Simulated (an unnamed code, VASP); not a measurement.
# Al2O3 (Corundum) in two plane-wave programs, part 3 of 3

Aim: how closely do two programs agree when they are given the same cell, functional and k mesh? The cell is taken from a series of runs on this material, whose earlier steps may have relaxed, scaled, displaced or heated it; both programs get it as it stands.

VASP 6.6.1 and the unnamed code.

So far: The structure; VASP: zone-centre phonons, LDA.

### 3. The unnamed code: zone-centre phonons, LDA

Level of this step: the unnamed code beside VASP: Kohn-Sham DFT, plane waves, LDA (unnamed code).

Unnamed-code runs on norm-conserving files, of PseudoDojo where its log says so.

The same cell, functional (in two slightly different forms) and mesh now go to the unnamed code.

The input, input.yaml:

```yaml
crystal:
  lattice:
    - [2.3581028925, 1.3614513399, 4.2849320579]
    - [-2.3581028925, 1.3614513399, 4.2849320579]
    - [0.0, -2.7229026794, 4.2849320581]
  atoms:
    - { symbol: Al, position: [0.3519571758, 0.3519571758, 0.3519571758] }
    - { symbol: Al, position: [0.1480428242, 0.1480428242, 0.1480428242] }
    - { symbol: Al, position: [0.6480428242, 0.6480428242, 0.6480428242] }
    - { symbol: Al, position: [0.8519571758, 0.8519571758, 0.8519571758] }
    - { symbol: O, position: [0.5557688243, 0.9442311757, 0.25] }
    - { symbol: O, position: [0.25, 0.5557688243, 0.9442311757] }
    - { symbol: O, position: [0.9442311757, 0.25, 0.5557688243] }
    - { symbol: O, position: [0.4442311757, 0.0557688243, 0.75] }
    - { symbol: O, position: [0.75, 0.4442311757, 0.0557688243] }
    - { symbol: O, position: [0.0557688243, 0.75, 0.4442311757] }
kpoints:
  mp_grid: { grid: [6, 6, 6] }
hamiltonian:
  xc: lda
  pseudopotentials: { kind: nc, accuracy: standard }
scf:
  occupations: { method: fixed }
output:
  eigenvalues: true
basis:
  ecutwfc: 1142.878
phonons:
  method: dfpt
  dielectric: true
  rigid_motions: translations
```

Launch:

```console
$ dft run input.yaml --threads 8 --pin off --max-ram 16384MiB --backend cpu --events-out ev --progress --plain --runs-dir out
```

Output:

```text
Warning: basis.ecutwfc = 1142.878 eV is below the records' recommended 1142.878222 eV, and the density's cutoff is lower with it unless basis.ecutrho_ratio is high enough to keep the records' density cutoff: compare with a run at a higher cutoff
Engine: dft, aarch64-unknown-linux-gnu
Pseudopotentials: kind: nc
Pseudopotential: Al, nc, valence charge 3, recommended cutoff 598.650497 eV (normal), Al.nc.paw (PseudoDojo's, or run here from an input of PseudoDojo's; its table is named by hamiltonian.pseudopotentials.accuracy)
Pseudopotential: O, nc, valence charge 6, recommended cutoff 1142.878222 eV (normal), O.nc.paw (PseudoDojo's, or run here from an input of PseudoDojo's; its table is named by hamiltonian.pseudopotentials.accuracy)
Functional definition: SPW92
  exchange = slater_x
  correlation = pw_c
Crystal: 10 atoms, lattice volume = 82.539 Å³
Basis set: ecut = 1142.878 eV, 7193 PW (Γ), exchange–correlation on 120×120×120 points (8 copies of the dense FFT grid, shifted against one another)
Bands: 34, of which v1, the nominal top of the filled ones, is band 24 counted from 1 (23 counted from 0)
Symmetry: 12 space group operations
k-points: 112 of 216 (irreducible under 1 space group operation, time reversal used)
Non-local potential: Al, projectors of the file, l = 0: 2, l = 1: 2, l = 2: 2
Non-local potential: O, projectors of the file, l = 0: 2, l = 1: 2, l = 2: 1
Initial density: superposition of atomic densities (chi_scale 0.1, normalization cell, long waves kept (reshape's long-wave potential 0.00 eV rms))
Initial wavefunctions: pseudopotential atomic-orbital guess
Functional: x = slater, c = lda
SCF iter   1: F=—  HF=-2975.939941 eV  |F-HF|=—  |Δ(HF+E_count)|=         —  Δρ=1.34e-1  dr2=1.34e1  ethr=3.10e-3  ⟨swp⟩=5.1  Hψ=15487  notcnv=0  defer=748
preconditioner: auto → Resta (q_TF=auto, 2.493 Å⁻¹)  ε∞=3.3  [insulator: Δε(μ)=7.784 eV  Ē_g=18.787 eV  n_scr=20 (ndim 8)  ℏωp=28.3 eV  f_vac=0.000  ε∞_Penn≈3.3]
SCF iter   2: F=—  HF=-2971.839854 eV  |F-HF|=—  |Δ(HF+E_count)|=    4.10e0  Δρ=4.30e-2  dr2=7.51e-1  ethr=3.10e-3  ⟨swp⟩=2.9  Hψ=8354  notcnv=0  defer=827
SCF iter   3: F=—  HF=-2971.671426 eV  |F-HF|=—  |Δ(HF+E_count)|=   1.68e-1  Δρ=2.08e-2  dr2=1.80e-1  ethr=1.56e-3  ⟨swp⟩=1.3  Hψ=3422  notcnv=0  defer=814
SCF iter   4: F=—  HF=-2971.629795 eV  |F-HF|=—  |Δ(HF+E_count)|=   4.16e-2  Δρ=1.54e-3  dr2=9.46e-4  ethr=3.76e-4  ⟨swp⟩=3.0  Hψ=5626  notcnv=0  defer=893
SCF iter   5: F=—  HF=-2971.629769 eV  |F-HF|=—  |Δ(HF+E_count)|=   2.60e-5  Δρ=2.85e-4  dr2=3.77e-5  ethr=1.97e-6  ⟨swp⟩=2.0  Hψ=6295  notcnv=0  defer=896
SCF iter   6: F=—  HF=-2971.629762 eV  |F-HF|=—  |Δ(HF+E_count)|=   7.38e-6  Δρ=4.00e-5  dr2=1.11e-6  ethr=7.86e-8  ⟨swp⟩=2.8  Hψ=6840  notcnv=0  defer=867
SCF iter   7: F=—  HF=-2971.629778 eV  |F-HF|=—  |Δ(HF+E_count)|=   1.62e-5  Δρ=8.30e-6  dr2=3.35e-8  ethr=2.32e-9  ⟨swp⟩=2.1  Hψ=6478  notcnv=0  defer=724
SCF iter   8: F=—  HF=-2971.629778 eV  |F-HF|=—  |Δ(HF+E_count)|=   4.18e-9  Δρ=1.07e-6  dr2=4.70e-10  ethr=6.97e-11  ⟨swp⟩=2.8  Hψ=6474  notcnv=0  defer=724
SCF iter   9: F=-2971.629778 eV  HF=-2971.629778 eV  |F-HF|=3.64e-12  |Δ(HF+E_count)|=  1.36e-12  Δρ=1.24e-7  dr2=7.05e-12  ethr=1.00e-12  ⟨swp⟩=18.5  Hψ=31937  notcnv=0
SCF 1 converged in 9 iterations: F = -2971.629778 eV  dr2 = 7.05e-12
NSCF: frozen V_eff on 6 k-points
DFPT response loops at Γ: preconditioner auto → none (the input reference at scf.mixing.eps_inf says where Resta's filter doesn't serve); β = 0.50; Broyden in place of MSR1
SCF converged after 9 iterations
Free energy (F): -2971.629778 eV
Harris-Foulkes:  -2971.629778 eV  (|F-HF|=3.64e-12)
Internal energy: -2971.629778 eV  (E = F + TS)
E sigma→0 (E₀):  -2971.629778 eV
Fermi energy:    7.726930 eV
--- Per-component energies (eV) ---
  E_band       = 65.355954
  E_kinetic    = 1967.410636
  E_local      = -1993.697601  (includes V_loc(G=0)·N_el)
  E_nonlocal   = -415.363267
  E_hartree    = 707.589330
  E_xc         = -817.062812
  E_vxc        = -908.172546  (∫ρ·V_xc dr)
  E_ewald      = -2420.506064
  E_smearing   = -0.000000  (= −TS)
  E_closure    = -0.000000  (closes the sum)
  Σ components = -2971.629778   (vs F -2971.629778, Δ=0.00e0)
--- Band table (eV; the first three rows and the last of 112) ---
  k-point 0: bands = [... 20 lower, 7.2053, 7.6852, 7.6852, 7.7269, 14.3200, 16.9366, 18.6324, 19.3868, ... 6 higher]
  k-point 1: bands = [... 20 lower, 7.0073, 7.3743, 7.6432, 7.6739, 14.9254, 17.4436, 18.2070, 18.9216, ... 6 higher]
  k-point 2: bands = [... 20 lower, 6.8410, 7.1601, 7.4879, 7.5327, 16.1902, 17.6788, 17.9223, 18.4431, ... 6 higher]
  k-point 111: bands = [... 20 lower, 7.3322, 7.3322, 7.3322, 7.3322, 16.6189, 16.6189, 18.8428, 18.8428, ... 6 higher]
--- Phonons (Γ-DFPT): 5 representative perturbations + reference, on 112 of 216 k-points (Σ response iterations 15) ---
  k mesh reduced under 1 symmetry operation, with k and −k counted as one. Each operation leaves every solved perturbation unchanged. A smaller set is not considered because the run solves the response to a homogeneous field
  ASR residual: 1.107e-4 → 0.000e0 eV/Å²; symmetrization residual: 4.162e-6 eV/Å²
  ASR residual per site (eV/Å²): 1.76e-5 1.76e-5 1.76e-5 1.76e-5 1.11e-4 1.09e-4 1.09e-4 1.11e-4 1.09e-4 1.09e-4
  Γ frequencies (cm⁻¹): 0.00 0.00 0.00 313.81 377.71 377.71 391.51 391.51 399.95 422.31 438.83 438.83 442.68 442.68 448.71 448.71 532.13 579.09 579.09 581.85 581.85 591.80 603.84 638.61 638.61 650.68 696.01 754.86 759.06 759.06
  ε∞ (high-frequency dielectric tensor):
        3.198469    -0.000000     0.000000
       -0.000000     3.198469    -0.000000
        0.000000    -0.000000     3.159772
  ε⁰ (static dielectric tensor: ions relaxed, cell fixed):
        9.107503    -0.000000     0.000000
       -0.000000     9.107503     0.000000
        0.000000     0.000000    10.974371
  ε⁰ − ε∞ (ionic part):
        5.909034    -0.000000     0.000000
       -0.000000     5.909034     0.000000
        0.000000     0.000000     7.814599
  softest optical mode at Γ: 313.81 cm⁻¹; the repairs (sum rule, projections) moved no ω² at Γ by more than (2.02 cm⁻¹)²
  Born effective charges Z* (e; rows j = field, columns β = displacement):
    site 0:
         2.93656   -0.02511    0.00000
         0.02511    2.93656   -0.00000
        -0.00000   -0.00000    2.90779
    site 1:
         2.93656    0.02511   -0.00000
        -0.02511    2.93656   -0.00000
         0.00000   -0.00000    2.90779
    site 2:
         2.93656   -0.02511    0.00000
         0.02511    2.93656   -0.00000
        -0.00000   -0.00000    2.90779
    site 3:
         2.93656    0.02511   -0.00000
        -0.02511    2.93656   -0.00000
         0.00000   -0.00000    2.90779
    site 4:
        -2.05606    0.00000   -0.00000
         0.00000   -1.85935    0.24311
        -0.00000    0.33279   -1.93852
    site 5:
[...]
site 6:
[...]
site 7:
[...]
site 8:
[...]
site 9:
[...]
Z* charge neutrality: 4.314e-5 e pre-enforcement
  k-mesh period / interband length: 28.3 Å / 1.20 Å = 23.62 at k = (0.0000, 0.0000, 0.0000), direct gap 6.593 eV — 14 or more, which is no proof of convergence
  optical modes at Γ without the LO–TO term, one row a degenerate level:
      ω (cm⁻¹)  modes    IR ((D/Å)²/amu)
[...]
optical modes at Γ + LO–TO along q̂ = [1.0000, 0.0000, 0.0000]:
      ω (cm⁻¹)  modes    IR ((D/Å)²/amu)
[...]
optical modes at Γ + LO–TO along q̂ = [0.0000, 1.0000, 0.0000]:
      ω (cm⁻¹)  modes    IR ((D/Å)²/amu)
[...]
optical modes at Γ + LO–TO along q̂ = [0.0000, 0.0000, 1.0000]:
      ω (cm⁻¹)  modes    IR ((D/Å)²/amu)
[...]
581.85      2            78.4115
        603.84      1             0.0000
        638.61      2             8.1915
        650.68      1             0.0000
        696.01      1             0.0000
        754.86      1             0.0000
        759.06      2             0.0000
        875.56      1            60.2326
```

The job ended after 2.9 min (8 threads of Arm Neoverse V1, shared host; peak memory 5.2 GiB).

The column dr2 measures how far the density is from self-consistency, as an energy; F and HF (Harris–Foulkes) agree once it is small.

### 4. Differences

Known differences besides the potentials themselves: fixed occupations in the unnamed code, narrow Gaussian smearing in VASP; the cutoff is 1142.88 eV in the unnamed code and 600 eV in VASP; VASP's log shows a relativistic correction to its local exchange, the unnamed code's none. Total energies have different zeros and are not compared.

The two programs side by side:

```csv
quantity,unnamed code,VASP,difference
ε∞ xx,3.20,3.22,-0.63 %
ε∞ yy,3.20,3.22,-0.63 %
ε∞ zz,3.16,3.18,-0.58 %
Born charge of Al1 (mean of the diagonal) (e),2.93,2.93,0.00
Born charge of O5 (mean of the diagonal) (e),-1.95,-1.95,0.00
optical mode 1 (cm⁻¹),313.8,319.1,-1.67 %
optical mode 2 to 3 (cm⁻¹),377.7,378.1,-0.10 %
optical mode 4 to 5 (cm⁻¹),391.5,397.4,-1.49 %
optical mode 6 (cm⁻¹),399.9,402.5,-0.64 %
optical mode 7 (cm⁻¹),422.3,425.5,-0.75 %
optical mode 8 to 9 (cm⁻¹),438.8,444.1,-1.18 %
optical mode 10 to 11 (cm⁻¹),442.7,446.5,-0.86 %
optical mode 12 to 13 (cm⁻¹),448.7,453.8,-1.11 %
optical mode 14 (cm⁻¹),532.1,533.2,-0.21 %
optical mode 15 to 16 (cm⁻¹),579.1,585.5,-1.09 %
optical mode 17 to 18 (cm⁻¹),581.9,592.2,-1.74 %
optical mode 19 (cm⁻¹),591.8,604.6,-2.12 %
optical mode 20 (cm⁻¹),603.8,610.3,-1.06 %
optical mode 21 to 22 (cm⁻¹),638.6,645.9,-1.14 %
optical mode 23 (cm⁻¹),650.7,657.5,-1.03 %
optical mode 24 (cm⁻¹),696.0,700.5,-0.64 %
optical mode 25 (cm⁻¹),754.9,763.4,-1.11 %
optical mode 26 to 27 (cm⁻¹),759.1,767.9,-1.15 %
```

Modes are paired by rising frequency, not by their patterns, so a pair may set unlike modes beside each other; they are those without the splitting of longitudinal modes.

### 5. Outcome

```json
{
 "r.m.s. difference of the optical zone-centre modes, each program's sorted by frequency (zone-centre phonons, LDA)": "6.5 cm⁻¹",
 "difference in optical mode 19 (zone-centre phonons, LDA)": "-2.1 %"
}
```

In words: The r.m.s. difference of the optical zone-centre modes, each program's sorted by frequency is 6.5 cm⁻¹ (zone-centre phonons, LDA). Among the rows given in per cent, the largest difference of the zone-centre phonons, LDA pair is in optical mode 19, -2.1 %. Such differences can come from data sets, numerical settings and the points named under the comparisons, not from the functional's error against experiment.

[Lines on the potential files, build, host, timing and source positions are cut from VASP's logs without a mark.]

[Logs are printed without paths, hosts, clocks, repeated set-up lines and the standing remarks that a program may print on its own settings, such as how far it seeks lower states.]

[Hosts, paths, dates, database ids (printed as entryN), source tags and the programs' standing remarks are cut or masked in the printed files.]

[VASP runs that did not converge can be left out without a line of their own.]
